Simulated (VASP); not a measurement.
# Bi2Se3 (Paraguanajuatite): what each functional gives, and what it costs, part 3 of 5

How does the gap of Bi2Se3 (Paraguanajuatite) depend on the functional? LASPH is on for some levels and off for others; the table marks which. The start is a cell from a database of measured crystal structures.

VASP 6.6.1, plane waves and PAW; the level of theory is named at each step.

Still holding for the runs below: Spin-orbit coupling is off here; with elements this heavy it splits and shifts levels by tenths of an eV or more.

So far, least gap on mesh and path (eV): step 2 (bands, level LDA) 0.104; step 3 (bands, level PBEsol) 0.149; step 4 (bands, level PBE) 0.226.

## 5. Bands with r2SCAN

This step: r2SCAN; plane waves and PAW (Bi_d, Se) (VASP 6.6.1).

r2SCAN adds the kinetic-energy density, costs more than a GGA and is run with LASPH.

INCAR reads:

```
SYSTEM = Bi2Se3
PREC = Accurate
ENCUT = 400
EDIFF = 1E-06
NELM = 100
ISMEAR = 0
SIGMA = 0.02
LREAL = .FALSE.
ALGO = Normal
METAGGA = R2SCAN
LASPH = .TRUE.
NBANDS = 39
LORBIT = 11
LWAVE = .FALSE.
LCHARG = .FALSE.
KPAR = 8
```

POSCAR reads:

```
Bi2Se3
1.0
    2.0715000000      1.1959810826      9.5453333333
   -2.0715000000      1.1959810826      9.5453333333
    0.0000000000     -2.3919621653      9.5453333333
Bi Se
2 3
Direct
    0.4008000000      0.4008000000      0.4008000000
    0.5992000000      0.5992000000      0.5992000000
    0.0000000000      0.0000000000      0.0000000000
    0.2117000000      0.2117000000      0.2117000000
    0.7883000000      0.7883000000      0.7883000000
```

KPOINTS reads:

```
Automatic mesh
0
Gamma
4 4 4
0 0 0
```

KPOINTS_OPT reads:

```
Line mode
16
Line-mode
Reciprocal
  0.00000000   0.00000000   0.00000000 GAMMA
  0.50000000   0.00000000   0.00000000 L

  0.50000000   0.00000000   0.00000000 L
  0.50000000   0.17713253  -0.17713253 B1

  0.82286747   0.50000000   0.17713253 B
  0.50000000   0.50000000   0.50000000 Z

  0.50000000   0.50000000   0.50000000 Z
  0.00000000   0.00000000   0.00000000 GAMMA

  0.00000000   0.00000000   0.00000000 GAMMA
  0.33856627   0.00000000  -0.33856627 X

  0.66143373   0.33856627   0.00000000 Q
  0.50000000   0.50000000   0.00000000 F

  0.50000000   0.50000000   0.00000000 F
  0.66143373   0.66143373   0.17713253 P1

  0.66143373   0.66143373   0.17713253 P1
  0.50000000   0.50000000   0.50000000 Z

  0.50000000   0.00000000   0.00000000 L
  0.82286747   0.33856627   0.33856627 P
```

PAW data sets: Bi_d and Se (PBE family, release 64).

On the command line:

```console
mpirun -np 8 vasp_std
```

The log of the run:

```text
[banner, memory and clock lines left out]
running    8 mpi-ranks, on    1 nodes
[...]
[... a notice as in an earlier step ...]

 [... a notice as in an earlier step ...]

 LDA part: xc-table for (None), standard interpolation
 POSCAR, INCAR and KPOINTS ok, starting setup
[...]
entering main loop
       N       E                     dE             d eps       ncg     rms          rms(c)
DAV:   1     0.289235524569E+03    0.28924E+03   -0.19561E+04  1014   0.108E+03
DAV:   2    -0.121410474010E+03   -0.41065E+03   -0.38607E+03  1069   0.322E+02
DAV:   3    -0.170904400369E+03   -0.49494E+02   -0.47943E+02  1206   0.125E+02
DAV:   4    -0.172985344182E+03   -0.20809E+01   -0.20678E+01  1228   0.280E+01
[...]
DAV:  12    -0.162032788839E+03   -0.37016E-04   -0.66860E-05  1398   0.408E-02    0.169E-02
DAV:  13    -0.162032791439E+03   -0.26001E-05   -0.13130E-05  1250   0.291E-02    0.388E-03
DAV:  14    -0.162032791708E+03   -0.26863E-06   -0.63100E-07   759   0.564E-03
   1 F= -.16203279E+03 E0= -.16203279E+03  d E =-.459181E-15
 Start KPOINTS_OPT (optional k-point list driver)
k-point batch [1-13\144]
       N       E                     dE             ncg
DAV:   1     0.778648719214E+03   -0.51349E+04     1014
DAV:   2    -0.463351772658E+04   -0.54122E+04     1037
DAV:   3    -0.530935910183E+04   -0.67584E+03     1231
DAV:   4    -0.533743654877E+04   -0.28077E+02     1212
DAV:   5    -0.533849931736E+04   -0.10628E+01     1399
DAV:   6    -0.533851733942E+04   -0.18022E-01     1372
DAV:   7    -0.533851777371E+04   -0.43429E-03     1436
DAV:   8    -0.533851778062E+04   -0.69085E-05     1332
DAV:   9    -0.533851778075E+04   -0.13468E-06      711
[...]
k-point batch [144-144\144]
       N       E                     dE             ncg
DAV:   1     0.151356833932E+05   -0.12596E+04       78
DAV:   2     0.147294899801E+05   -0.40619E+03       78
DAV:   3     0.146818484906E+05   -0.47641E+02      100
DAV:   4     0.146799619169E+05   -0.18866E+01      100
DAV:   5     0.146799153495E+05   -0.46567E-01      116
DAV:   6     0.146799144276E+05   -0.92196E-03      108
DAV:   7     0.146799144104E+05   -0.17189E-04      116
DAV:   8     0.146799144099E+05   -0.49790E-06      100
```

Run time: 6.7 min. Hardware: 8 MPI ranks of Intel Xeon 6975P-C (Granite Rapids), shared host; peak memory 4.8 GiB; 54 min of CPU time.

Parts of OUTCAR (step 5):

```text
  Total        1.0953707      1.0953707      1.1525058      0.0000000     -0.0000000      0.0000000
  in kB       12.3685877     12.3685877     13.0137396      0.0000000     -0.0000000      0.0000000
  external PRESSURE =      12.5836383 kB  Pullay stress =       0.0000000 kB

 POSITION                                       TOTAL-FORCE (eV/Angst)
 -----------------------------------------------------------------------------------
      0.00000     -0.00000     11.47731         0.000000      0.000000     -0.059303
      0.00000     -0.00000     17.15869         0.000000     -0.000000      0.059303
      0.00000      0.00000      0.00000         0.000000      0.000000     -0.000000
      0.00000     -0.00000      6.06224         0.000000     -0.000000      0.088809
      0.00000     -0.00000     22.57376         0.000000      0.000000     -0.088809
 -----------------------------------------------------------------------------------
    total drift:                               -0.000000     -0.000000      0.000000

  FREE ENERGIE OF THE ION-ELECTRON SYSTEM (eV)
  ---------------------------------------------------
  free  energy   TOTEN  =      -162.0327917075 eV

  energy  without entropy=     -162.0327917075  energy(sigma->0) =     -162.03279171

[... 2 parts as in an earlier step ...]

[... 1 further part left out ...]
[key lines of the parts left out:]
E-fermi :   4.8991
```

Electronic bands along the path, in eV, zero at the valence-band top; v1 is the highest filled band, c1 the lowest empty one:

```csv
point,v4,v3,v2,v1,c1,c2,c3,c4
Γ,-2.02,-1.34,-1.34,0.00,0.49,1.54,1.54,2.36
0.47 of the way,-1.74,-1.39,-1.22,-0.56,1.48,2.10,2.36,2.91
L,-3.10,-2.25,-1.37,-0.59,1.09,2.10,3.22,3.39
0.47 of the way,-2.58,-2.22,-1.82,-1.29,2.40,2.71,3.40,3.61
B1,-2.76,-1.99,-1.15,-0.75,1.90,2.46,3.09,4.06
jump to B,-2.76,-1.99,-1.15,-0.75,1.90,2.46,3.09,4.06
0.53 of the way,-1.94,-1.80,-1.18,-0.99,1.99,2.52,2.56,2.93
Z,-1.51,-1.51,-1.51,-0.41,0.83,1.85,1.85,2.30
0.53 of the way,-1.78,-1.40,-1.40,-0.20,0.67,1.65,1.65,2.33
Γ,-2.02,-1.34,-1.34,0.00,0.49,1.54,1.54,2.36
0.47 of the way,-2.62,-1.16,-0.67,-0.62,1.48,1.82,2.29,3.30
X,-3.11,-1.86,-1.29,-0.75,1.91,2.75,2.82,4.30
jump to Q,-3.11,-1.86,-1.29,-0.75,1.91,2.75,2.82,4.30
0.47 of the way,-3.28,-1.38,-0.85,-0.56,1.58,1.79,2.39,4.19
F,-1.96,-1.93,-1.77,-1.05,1.57,2.16,2.77,3.26
0.53 of the way,-2.24,-1.73,-1.67,-1.10,1.57,2.18,2.69,3.25
P1,-2.48,-1.65,-1.50,-1.13,1.53,2.25,2.53,3.24
0.47 of the way,-2.28,-1.55,-1.35,-0.47,1.32,2.12,2.70,3.12
Z,-1.51,-1.51,-1.51,-0.41,0.83,1.85,1.85,2.30
jump to L,-3.10,-2.25,-1.37,-0.59,1.09,2.10,3.22,3.39
0.47 of the way,-2.93,-1.93,-1.45,-0.79,1.26,2.21,2.87,3.29
P,-2.48,-1.65,-1.50,-1.13,1.53,2.25,2.53,3.24
```

Of the projections kept (Bi, Se), the largest for each band there; the rest of the weight can lie on other orbitals:

```csv
point,v4,v3,v2,v1,c1,c2,c3,c4
Γ,Se 0.80,Se 0.94,Se 0.94,Se 0.81,Bi 0.72,Bi 0.79,Bi 0.79,Bi 0.61
L,Se 0.69,Se 0.88,Se 0.94,Se 0.80,Bi 0.65,Bi 0.66,Se 0.58,Se 0.56
B1,Se 0.63,Se 0.87,Se 0.88,Se 0.80,Bi 0.54,Bi 0.61,Se 0.52,Bi 0.51
B,Se 0.63,Se 0.87,Se 0.88,Se 0.80,Bi 0.54,Bi 0.61,Se 0.52,Bi 0.51
Z,Se 0.95,Se 0.95,Se 0.67,Se 0.70,Bi 0.51,Bi 0.72,Bi 0.72,Bi 0.65
Γ,Se 0.80,Se 0.94,Se 0.94,Se 0.81,Bi 0.72,Bi 0.79,Bi 0.79,Bi 0.61
```

The gap is 0.49 eV, direct at Γ. Against LDA that is +0.39 eV; this run took 3.1 times the core time.

## 6. Bands with TB-mBJ

This step: TB-mBJ; plane waves and PAW (Bi_d, Se) (VASP 6.6.1).

TB-mBJ is a local potential fitted to gaps: it costs far less than a hybrid but gives no energy.

INCAR: that of step 5 with these lines changed.

```diff
@@ -4,3 +4,3 @@
 EDIFF = 1E-06
-NELM = 100
+NELM = 150
 ISMEAR = 0
@@ -9,3 +9,3 @@
 ALGO = Normal
-METAGGA = R2SCAN
+METAGGA = MBJ
 LASPH = .TRUE.
```

POSCAR is that of step 5.

KPOINTS is that of step 5.

KPOINTS_OPT is that of step 5.

On the command line:

```console
mpirun -np 8 vasp_std
```

The log of the run:

```text
[... set-up lines as in an earlier step ...]
 entering main loop
       N       E                     dE             d eps       ncg     rms          rms(c)
DAV:   1     0.319962837016E+04    0.31996E+04   -0.19174E+04  1014   0.106E+03
DAV:   2     0.280388921820E+04   -0.39574E+03   -0.37243E+03  1069   0.313E+02
DAV:   3     0.275709529011E+04   -0.46794E+02   -0.45315E+02  1213   0.120E+02
DAV:   4     0.275509878309E+04   -0.19965E+01   -0.19835E+01  1260   0.269E+01
[...]
DAV:  42     0.275901756456E+04    0.39751E-03   -0.17874E-07   785   0.376E-03    0.252E-02
DAV:  43     0.275901790904E+04    0.34448E-03   -0.23321E-07   627   0.216E-03    0.230E-02
DAV:  44     0.275901790823E+04   -0.80681E-06   -0.49288E-07   890   0.712E-03
   1 F= 0.27590179E+04 E0= 0.27590179E+04  d E =-.121288E-30
 Start KPOINTS_OPT (optional k-point list driver)
k-point batch [1-13\144]
       N       E                     dE             ncg
DAV:   1     0.937685420734E+03   -0.49758E+04     1014
DAV:   2    -0.431879024522E+04   -0.52565E+04     1037
DAV:   3    -0.498485072505E+04   -0.66606E+03     1240
DAV:   4    -0.501461568107E+04   -0.29765E+02     1284
DAV:   5    -0.501601635720E+04   -0.14007E+01     1633
DAV:   6    -0.501603336115E+04   -0.17004E-01     1501
DAV:   7    -0.501603365079E+04   -0.28964E-03     1537
DAV:   8    -0.501603366739E+04   -0.16602E-04     1501
DAV:   9    -0.501603366782E+04   -0.42853E-06      841
[...]
k-point batch [144-144\144]
       N       E                     dE             ncg
DAV:   1     0.151493975300E+05   -0.12458E+04       78
DAV:   2     0.147552901727E+05   -0.39411E+03       78
DAV:   3     0.147079911251E+05   -0.47299E+02      101
DAV:   4     0.147059714680E+05   -0.20197E+01      108
DAV:   5     0.147058963269E+05   -0.75141E-01      124
DAV:   6     0.147058955911E+05   -0.73584E-03      117
DAV:   7     0.147058955732E+05   -0.17826E-04      124
DAV:   8     0.147058955725E+05   -0.73852E-06       93
```

Elapsed: 3.7 min, on 8 MPI ranks; peak memory 4.8 GiB.

From OUTCAR (step 6):

```text
  Total     -102.4877348   -102.4877348   -100.8296650      0.0000000      0.0000000      0.0000000
  in kB    -1157.2598332  -1157.2598332  -1138.5374209      0.0000000      0.0000000      0.0000000
  external PRESSURE =   -1151.0190291 kB  Pullay stress =       0.0000000 kB

 POSITION                                       TOTAL-FORCE (eV/Angst)
 -----------------------------------------------------------------------------------
      0.00000     -0.00000     11.47731         0.000000     -0.000000      0.115812
      0.00000     -0.00000     17.15869         0.000000      0.000000     -0.115812
      0.00000      0.00000      0.00000         0.000000     -0.000000      0.000000
      0.00000     -0.00000      6.06224         0.000000     -0.000000      0.256440
      0.00000     -0.00000     22.57376         0.000000      0.000000     -0.256440
 -----------------------------------------------------------------------------------
    total drift:                               -0.000000     -0.000000      0.000000

  FREE ENERGIE OF THE ION-ELECTRON SYSTEM (eV)
  ---------------------------------------------------
  free  energy   TOTEN  =      2759.0179082347 eV

  energy  without entropy=     2759.0179082347  energy(sigma->0) =     2759.01790823

[... 2 parts as in an earlier step ...]

[... 1 further part left out ...]
[key lines of the parts left out:]
E-fermi :   5.2472
```

This functional is a potential without an energy, so its energies, forces and stress mean nothing and are not read.

Electronic bands along the path, in eV, zero at the valence-band top; v1 is the highest filled band, c1 the lowest empty one:

```csv
point,v4,v3,v2,v1,c1,c2,c3,c4
Γ,-2.00,-1.38,-1.38,0.00,0.85,1.61,1.61,2.52
0.47 of the way,-1.60,-1.43,-1.21,-0.57,1.64,2.19,2.37,3.01
L,-2.89,-2.12,-1.40,-0.56,1.29,2.13,3.35,3.35
0.47 of the way,-2.46,-2.12,-1.75,-1.19,2.43,2.72,3.36,3.60
B1,-2.61,-1.91,-1.13,-0.74,1.98,2.50,3.06,4.02
jump to B,-2.61,-1.91,-1.13,-0.74,1.98,2.50,3.06,4.02
0.53 of the way,-1.91,-1.75,-1.15,-0.95,2.08,2.54,2.65,2.93
Z,-1.53,-1.53,-1.36,-0.35,1.08,1.89,1.89,2.48
0.53 of the way,-1.64,-1.43,-1.43,-0.15,0.96,1.71,1.71,2.50
Γ,-2.00,-1.38,-1.38,0.00,0.85,1.61,1.61,2.52
0.47 of the way,-2.52,-1.17,-0.70,-0.60,1.61,1.91,2.36,3.31
X,-2.90,-1.80,-1.23,-0.75,1.99,2.76,2.82,4.23
jump to Q,-2.90,-1.80,-1.23,-0.75,1.99,2.76,2.82,4.23
0.47 of the way,-3.07,-1.39,-0.87,-0.56,1.70,1.89,2.45,4.18
F,-1.88,-1.77,-1.75,-1.00,1.70,2.26,2.74,3.31
0.53 of the way,-2.10,-1.72,-1.57,-1.02,1.70,2.27,2.66,3.31
P1,-2.32,-1.64,-1.45,-1.02,1.66,2.33,2.52,3.33
0.47 of the way,-2.14,-1.50,-1.38,-0.44,1.49,2.13,2.73,3.20
Z,-1.53,-1.53,-1.36,-0.35,1.08,1.89,1.89,2.48
jump to L,-2.89,-2.12,-1.40,-0.56,1.29,2.13,3.35,3.35
0.47 of the way,-2.74,-1.83,-1.46,-0.72,1.43,2.23,2.89,3.39
P,-2.32,-1.64,-1.45,-1.02,1.66,2.33,2.52,3.33
```

Of the projections kept (Bi, Se), the largest for each band there; the rest of the weight can lie on other orbitals:

```csv
point,v4,v3,v2,v1,c1,c2,c3,c4
Γ,Se 0.81,Se 0.94,Se 0.94,Se 0.82,Bi 0.72,Bi 0.79,Bi 0.79,Bi 0.63
L,Se 0.70,Se 0.90,Se 0.94,Se 0.80,Bi 0.65,Bi 0.66,Se 0.56,Se 0.55
B1,Se 0.65,Se 0.88,Se 0.88,Se 0.80,Bi 0.54,Bi 0.61,Se 0.51,Bi 0.52
B,Se 0.65,Se 0.88,Se 0.88,Se 0.80,Bi 0.54,Bi 0.61,Se 0.51,Bi 0.52
Z,Se 0.95,Se 0.95,Se 0.70,Se 0.76,Bi 0.58,Bi 0.73,Bi 0.73,Bi 0.67
Γ,Se 0.81,Se 0.94,Se 0.94,Se 0.82,Bi 0.72,Bi 0.79,Bi 0.79,Bi 0.63
```

The gap is 0.85 eV, direct at Γ. Against LDA that is +0.74 eV; this run took 1.7 times the core time.

## 7. Bands with TPSS

This step: TPSS; plane waves and PAW (Bi_d, Se) (VASP 6.6.1).

TPSS is an older meta-GGA.

INCAR: that of step 6 with these lines changed.

```diff
@@ -4,3 +4,3 @@
 EDIFF = 1E-06
-NELM = 150
+NELM = 100
 ISMEAR = 0
@@ -9,3 +9,3 @@
 ALGO = Normal
-METAGGA = MBJ
+METAGGA = TPSS
 LASPH = .TRUE.
```

POSCAR is that of step 6.

KPOINTS is that of step 6.

KPOINTS_OPT is that of step 6.

On the command line:

```console
mpirun -np 8 vasp_std
```

The log of the run:

```text
[... set-up lines as in an earlier step ...]
 entering main loop
       N       E                     dE             d eps       ncg     rms          rms(c)
DAV:   1     0.392702334290E+03    0.39270E+03   -0.19177E+04  1014   0.106E+03
DAV:   2    -0.830030750511E+00   -0.39353E+03   -0.37062E+03  1069   0.315E+02
DAV:   3    -0.468903935816E+02   -0.46060E+02   -0.44515E+02  1229   0.120E+02
DAV:   4    -0.487315859622E+02   -0.18412E+01   -0.18265E+01  1220   0.258E+01
[...]
DAV:  15    -0.430995336866E+02   -0.47223E-05   -0.69463E-06  1010   0.151E-02    0.364E-03
DAV:  16    -0.430995354437E+02   -0.17572E-05   -0.10812E-06   962   0.637E-03    0.341E-03
DAV:  17    -0.430995349810E+02    0.46271E-06   -0.40160E-07   769   0.498E-03
   1 F= -.43099535E+02 E0= -.43099535E+02  d E =-.368236E-21
 Start KPOINTS_OPT (optional k-point list driver)
k-point batch [1-13\144]
       N       E                     dE             ncg
DAV:   1     0.899720821446E+03   -0.50138E+04     1014
DAV:   2    -0.436608858840E+04   -0.52658E+04     1036
DAV:   3    -0.501811322058E+04   -0.65202E+03     1247
DAV:   4    -0.504517669577E+04   -0.27063E+02     1212
DAV:   5    -0.504614103348E+04   -0.96434E+00     1382
DAV:   6    -0.504615645995E+04   -0.15426E-01     1388
DAV:   7    -0.504615678687E+04   -0.32692E-03     1404
DAV:   8    -0.504615679166E+04   -0.47893E-05     1340
DAV:   9    -0.504615679175E+04   -0.89471E-07      733
[...]
k-point batch [144-144\144]
       N       E                     dE             ncg
DAV:   1     0.151458835842E+05   -0.12494E+04       78
DAV:   2     0.147502693317E+05   -0.39561E+03       78
DAV:   3     0.147043130655E+05   -0.45956E+02      100
DAV:   4     0.147025010756E+05   -0.18120E+01      100
DAV:   5     0.147024592298E+05   -0.41846E-01      116
DAV:   6     0.147024585423E+05   -0.68746E-03      108
DAV:   7     0.147024585305E+05   -0.11809E-04      116
DAV:   8     0.147024585302E+05   -0.29911E-06       92
```

It took 7.1 min on 8 MPI ranks; peak memory 4.8 GiB.

OUTCAR, selected parts (step 7):

```text
  Total        1.6895142      1.6895142      1.7346973      0.0000000     -0.0000000      0.0000000
  in kB       19.0774723     19.0774723     19.5876656      0.0000000     -0.0000000      0.0000000
  external PRESSURE =      19.2475367 kB  Pullay stress =       0.0000000 kB

 POSITION                                       TOTAL-FORCE (eV/Angst)
 -----------------------------------------------------------------------------------
      0.00000     -0.00000     11.47731         0.000000      0.000000     -0.183930
      0.00000     -0.00000     17.15869         0.000000     -0.000000      0.183930
      0.00000      0.00000      0.00000         0.000000      0.000000     -0.000000
      0.00000     -0.00000      6.06224         0.000000      0.000000     -0.161174
      0.00000     -0.00000     22.57376         0.000000     -0.000000      0.161174
 -----------------------------------------------------------------------------------
    total drift:                               -0.000000     -0.000000      0.000000

  FREE ENERGIE OF THE ION-ELECTRON SYSTEM (eV)
  ---------------------------------------------------
  free  energy   TOTEN  =       -43.0995349810 eV

  energy  without entropy=      -43.0995349810  energy(sigma->0) =      -43.09953498

[... 2 parts as in an earlier step ...]

[... 1 further part left out ...]
[key lines of the parts left out:]
E-fermi :   5.0140
```

Electronic bands along the path, in eV, zero at the valence-band top; v1 is the highest filled band, c1 the lowest empty one:

```csv
point,v4,v3,v2,v1,c1,c2,c3,c4
Γ,-1.87,-1.23,-1.23,0.00,0.27,1.49,1.49,2.17
0.47 of the way,-1.73,-1.27,-1.13,-0.53,1.30,1.97,2.29,2.75
L,-3.01,-2.18,-1.26,-0.57,0.90,2.02,3.01,3.24
0.47 of the way,-2.47,-2.12,-1.76,-1.27,2.22,2.59,3.27,3.41
B1,-2.65,-1.91,-1.09,-0.71,1.73,2.33,2.94,3.88
jump to B,-2.65,-1.91,-1.09,-0.71,1.73,2.33,2.94,3.88
0.53 of the way,-1.82,-1.68,-1.13,-0.95,1.86,2.37,2.40,2.80
Z,-1.55,-1.40,-1.40,-0.41,0.65,1.79,1.79,2.12
0.53 of the way,-1.74,-1.30,-1.30,-0.22,0.49,1.60,1.60,2.15
Γ,-1.87,-1.23,-1.23,0.00,0.27,1.49,1.49,2.17
0.47 of the way,-2.51,-1.06,-0.61,-0.60,1.36,1.67,2.19,3.16
X,-3.01,-1.77,-1.24,-0.70,1.74,2.60,2.70,4.13
jump to Q,-3.01,-1.77,-1.24,-0.70,1.74,2.60,2.70,4.13
0.47 of the way,-3.16,-1.27,-0.78,-0.54,1.39,1.66,2.29,4.01
F,-1.91,-1.88,-1.67,-1.03,1.38,2.04,2.68,3.07
0.53 of the way,-2.18,-1.63,-1.61,-1.08,1.38,2.06,2.60,3.05
P1,-2.41,-1.54,-1.41,-1.16,1.35,2.13,2.45,3.03
0.47 of the way,-2.19,-1.47,-1.24,-0.48,1.16,2.06,2.55,2.95
Z,-1.55,-1.40,-1.40,-0.41,0.65,1.79,1.79,2.12
jump to L,-3.01,-2.18,-1.26,-0.57,0.90,2.02,3.01,3.24
0.47 of the way,-2.85,-1.86,-1.34,-0.78,1.08,2.13,2.71,3.09
P,-2.41,-1.54,-1.41,-1.16,1.35,2.13,2.45,3.03
```

Of the projections kept (Bi, Se), the largest for each band there; the rest of the weight can lie on other orbitals:

```csv
point,v4,v3,v2,v1,c1,c2,c3,c4
Γ,Se 0.74,Se 0.94,Se 0.94,Se 0.82,Bi 0.72,Bi 0.79,Bi 0.79,Bi 0.60
L,Se 0.69,Se 0.87,Se 0.94,Se 0.80,Bi 0.63,Bi 0.66,Se 0.60,Se 0.57
B1,Se 0.62,Se 0.87,Se 0.88,Se 0.80,Bi 0.52,Bi 0.60,Se 0.54,Bi 0.50
B,Se 0.62,Se 0.87,Se 0.88,Se 0.80,Bi 0.52,Bi 0.60,Se 0.54,Bi 0.50
Z,Se 0.66,Se 0.95,Se 0.95,Se 0.66,Se 0.55,Bi 0.72,Bi 0.72,Bi 0.65
Γ,Se 0.74,Se 0.94,Se 0.94,Se 0.82,Bi 0.72,Bi 0.79,Bi 0.79,Bi 0.60
```

The gap is 0.27 eV, direct at Γ. Against LDA that is +0.17 eV; this run took 3.3 times the core time.

(Part 3 of 5 ends here.)

[Lines on the potential files, build, host, timing and source positions are cut from VASP's logs without a mark.]

[Logs are printed without paths, hosts, clocks, repeated set-up lines and the standing remarks that a program may print on its own settings, such as how far it seeks lower states.]

[Hosts, paths, dates, database ids (printed as entryN), source tags and the programs' standing remarks are cut or masked in the printed files.]

[A measured line is paired with the nearest computed mode of its activity, which favours agreement.]

[In band tables of VASP the shares of atoms and orbitals are scaled to a sum of 1 inside the atoms' spheres.]
